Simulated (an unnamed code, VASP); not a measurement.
# Cross-check of CuI between VASP and the unnamed code, part 4 of 4

Aim: how closely do two programs agree when they are given the same cell, functional and k mesh?  The cell is taken from a series of runs on this material, whose earlier steps may have relaxed or scaled it; both programs get it as it stands.

VASP 6.6.1 and the unnamed code.

So far. Step 5 (unnamed code: single point, LDA): The run ends at a pressure of -3.61 GPa, with forces up to 0.48 eV/Å. Step 6 (VASP: single point, LDA): The run ends at a pressure of -3.61 GPa, with forces up to 0.46 eV/Å.

### 8. VASP: single point, r2SCAN

Level of this step: r2SCAN; plane waves and PAW (Cu, I) (VASP).

A single point gives forces, pressure and levels at one fixed geometry, so differences don't come from the geometry; what else differs is listed under the comparison. The cell compared in this pair holds 97.55 Å³, against 110.39 Å³ for the pair before.

INCAR

```
SYSTEM = CuI
PREC = Accurate
ENCUT = 400
EDIFF = 1E-06
NELM = 100
ISMEAR = 0
SIGMA = 0.01
LREAL = .FALSE.
ALGO = Normal
METAGGA = R2SCAN
LASPH = .TRUE.
NBANDS = 24
LORBIT = 11
LWAVE = .FALSE.
LCHARG = .FALSE.
KPAR = 2
ISIF = 2
```

POSCAR

```
CuI
1.0
    4.0071397345      0.0000000000      0.0000000000
   -2.0035698672      3.4702848066      0.0000000000
    0.0000000000      0.0000000000      7.0147263177
Cu I
2 2
Direct
    0.6666666667      0.3333333333      0.5941847710
    0.3333333333      0.6666666667      0.4058152290
    0.3333333333      0.6666666667      0.7674405086
    0.6666666667      0.3333333333      0.2325594914
```

KPOINTS

```
Automatic mesh
0
Gamma
9 9 4
0 0 0
```

The projector-augmented-wave data sets are Cu and I (PBE family, release 64).

On the command line:

```sh
$ mpirun -np 2 vasp_std
```

Numbers of over 12 decimals in the logs are rounded to 6 here.

What it wrote:

```text
[banner, memory and clock lines left out]
running    2 mpi-ranks, on    1 nodes
[...]
|                                                                             |
|               ----> ADVICE to this user running VASP <----                  |
|                                                                             |
|     You enforced a specific xc type in the INCAR file but a different       |
|     [... a line on the potential file left out ...]
|     I HOPE YOU KNOW WHAT YOU ARE DOING!                                     |
|                                                                             |

 LDA part: xc-table for (None), standard interpolation
 POSCAR, INCAR and KPOINTS ok, starting setup
[...]
entering main loop
       N       E                     dE             d eps       ncg     rms          rms(c)
DAV:   1     0.191422789707E+03    0.19142E+03   -0.13616E+04  2064   0.143E+03
DAV:   2    -0.557321520772E+02   -0.24715E+03   -0.23775E+03  2064   0.315E+02
DAV:   3    -0.770798384881E+02   -0.21348E+02   -0.20798E+02  2832   0.115E+02
DAV:   4    -0.779392651569E+02   -0.85943E+00   -0.85836E+00  2496   0.215E+01
[...]
DAV:  13    -0.714742112412E+02    0.58078E-05   -0.27070E-05  3376   0.116E-01    0.194E-02
DAV:  14    -0.714742151187E+02   -0.38775E-05   -0.26913E-05  3208   0.122E-01    0.613E-03
DAV:  15    -0.714742146371E+02    0.48161E-06   -0.69231E-06  2632   0.428E-02
   1 F= -.71474215E+02 E0= -.71474215E+02  d E =-.226160E-39
```

Parts of OUTCAR (step 8):

```text
  Total        2.6649140      2.6649140      2.9230188      0.0000000      0.0000000     -0.0000000
  in kB       43.7706956     43.7706956     48.0100168      0.0000000      0.0000000     -0.0000000
  external PRESSURE =      45.1838026 kB  Pullay stress =       0.0000000 kB

 POSITION                                       TOTAL-FORCE (eV/Angst)
 -----------------------------------------------------------------------------------
      2.00357      1.15676      4.16804         0.000000     -0.000000      0.045118
     -0.00000      2.31352      2.84668        -0.000000      0.000000     -0.045118
     -0.00000      2.31352      5.38339        -0.000000     -0.000000      0.433098
      2.00357      1.15676      1.63134        -0.000000     -0.000000     -0.433098
 -----------------------------------------------------------------------------------
    total drift:                               -0.000000      0.000000     -0.000000

  FREE ENERGIE OF THE ION-ELECTRON SYSTEM (eV)
  ---------------------------------------------------
  free  energy   TOTEN  =       -71.4742146371 eV

  energy  without entropy=      -71.4742146371  energy(sigma->0) =      -71.47421464

[... 1 part as in an earlier step ...]

[... 2 further parts left out ...]
[key lines of the parts left out:]
E-fermi :   5.4553
```

The run ends at a pressure of 4.52 GPa, with forces up to 0.43 eV/Å.

### 9. The unnamed code: single point, r2SCAN

The same cell, functional, mesh and smearing now go to the unnamed code, which takes its cutoff from its data sets.

The cell is taken from a series of runs on this material, whose earlier steps may have relaxed or scaled it; both programs get it as it stands.

input.yaml

```yaml
crystal:
  lattice:
    - [4.0071397345, 0.0, 0.0]
    - [-2.0035698672, 3.4702848066, 0.0]
    - [0.0, 0.0, 7.0147263177]
  atoms:
    - { symbol: Cu, position: [0.6666666667, 0.3333333333, 0.594184771] }
    - { symbol: Cu, position: [0.3333333333, 0.6666666667, 0.405815229] }
    - { symbol: I, position: [0.3333333333, 0.6666666667, 0.7674405086] }
    - { symbol: I, position: [0.6666666667, 0.3333333333, 0.2325594914] }
kpoints:
  mp_grid: { grid: [9, 9, 4] }
hamiltonian:
  xc: r2scan
scf:
  occupations: { method: gaussian, width: 0.01 }
output:
  forces: true
  stress: true
  eigenvalues: true
  populations: true
  write_density: true
  write_potential: true
  elf: true
  volumetric_format: npy
```

On the command line:

```sh
$ dft run input.yaml --threads 2 --pin off --max-ram 5120MiB --backend cpu --events-out ev --progress --plain --runs-dir out
```

What it wrote:

```text
[...]
Crystal: 4 atoms, lattice volume = 97.546 Å³
Basis set: ecut = 500 eV, 2527 PW (Γ), exchange–correlation on 120×120×216 points (64 copies of the dense FFT grid, shifted against one another)
Bands: 44, of which v1, the nominal top of the filled ones, is band 36 counted from 1 (35 counted from 0)
Symmetry: 12 space group operations
[...]
k-points: 43 of 324
[...]
k-point 2: bands = [... 32 lower, 9.2411, 9.2411, 9.4340, 9.4340, 13.3749, 13.3887, 14.5308, 15.4727, ... 4 higher]
  k-point 42: bands = [... 32 lower, 7.8438, 8.3857, 8.3857, 8.7028, 13.1645, 13.1645, 13.8900, 15.7220, ... 4 higher]
--- Löwdin populations: 4 sites ---
  site symbol       q [e]
     0     Cu     18.5262
     1     Cu     18.5262
     2      I     17.2730
     3      I     17.2730
  spilling = 0.005579 (of n_electrons = 72.000000)
[key lines of the parts left out:]
SCF converged after 8 iterations
Free energy (F): -28319.192798 eV
Fermi energy:    10.729483 eV
P = ⅓ Tr σ = 4.7275 GPa (47.275 kbar)
```

It took 9.3 s on 2 threads of Intel Xeon Platinum 8488C (Sapphire Rapids), shared host; peak memory 0.73 GiB.

The run ends at a pressure of 4.73 GPa, with forces up to 0.43 eV/Å.

### 10. Comparison

What differs besides the data sets and the points named for the pairs above, as far as they apply: VASP keeps PBE cores, the unnamed code makes them for the functional; the cutoff is 500 eV in the unnamed code and 400 eV in VASP. Total energies have different zeros and are not compared.

The two programs side by side:

```csv
quantity,unnamed code,VASP,difference
pressure (GPa),4.73,4.52,+0.21
gap on the k mesh (eV),2.256,2.252,+0.005
```

Forces (eV/Å; atoms numbered as in POSCAR):

```csv
atom,"unnamed code x, y, z","VASP x, y, z"
Cu1,"0.000, 0.000, 0.049","0.000, 0.000, 0.045"
Cu2,"0.000, 0.000, -0.049","0.000, 0.000, -0.045"
I3,"0.000, 0.000, 0.428","0.000, 0.000, 0.433"
I4,"0.000, 0.000, -0.428","0.000, 0.000, -0.433"
```

The forces differ by 2.4 meV/Å r.m.s., which is 1.4 % of the r.m.s. force of 0.18 eV/Å (both taken over all components).

### 11. Outcome

| Item | Value |
| --- | --- |
| difference in mode 4 to 5 (zone-centre phonons, LDA) | -0.46 cm⁻¹ |
| difference in mode 6 to 7 (zone-centre phonons, LDA) | -0.6 % |
| r.m.s. force difference (single point, LDA) | 8.9 meV/Å |
| r.m.s. force difference (single point, r2SCAN) | 2.4 meV/Å |

In words: The r.m.s. force difference is 8.9 meV/Å (single point, LDA), within the 12 meV/Å picked in this series as the mark of a large difference. Among the rows given in per cent, the largest difference of the zone-centre phonons, LDA pair is in mode 6 to 7, -0.6 %. How closely two codes agree says nothing of how well the functional describes the real material.

[Lines on the potential files, build, host, timing and source positions are cut from VASP's logs without a mark.]

[Logs are printed without paths, hosts, clocks, repeated set-up lines and the standing remarks that a program may print on its own settings, such as how far it seeks lower states.]

[Hosts, paths, dates, database ids (printed as entryN), source tags and the programs' standing remarks are cut or masked in the printed files.]
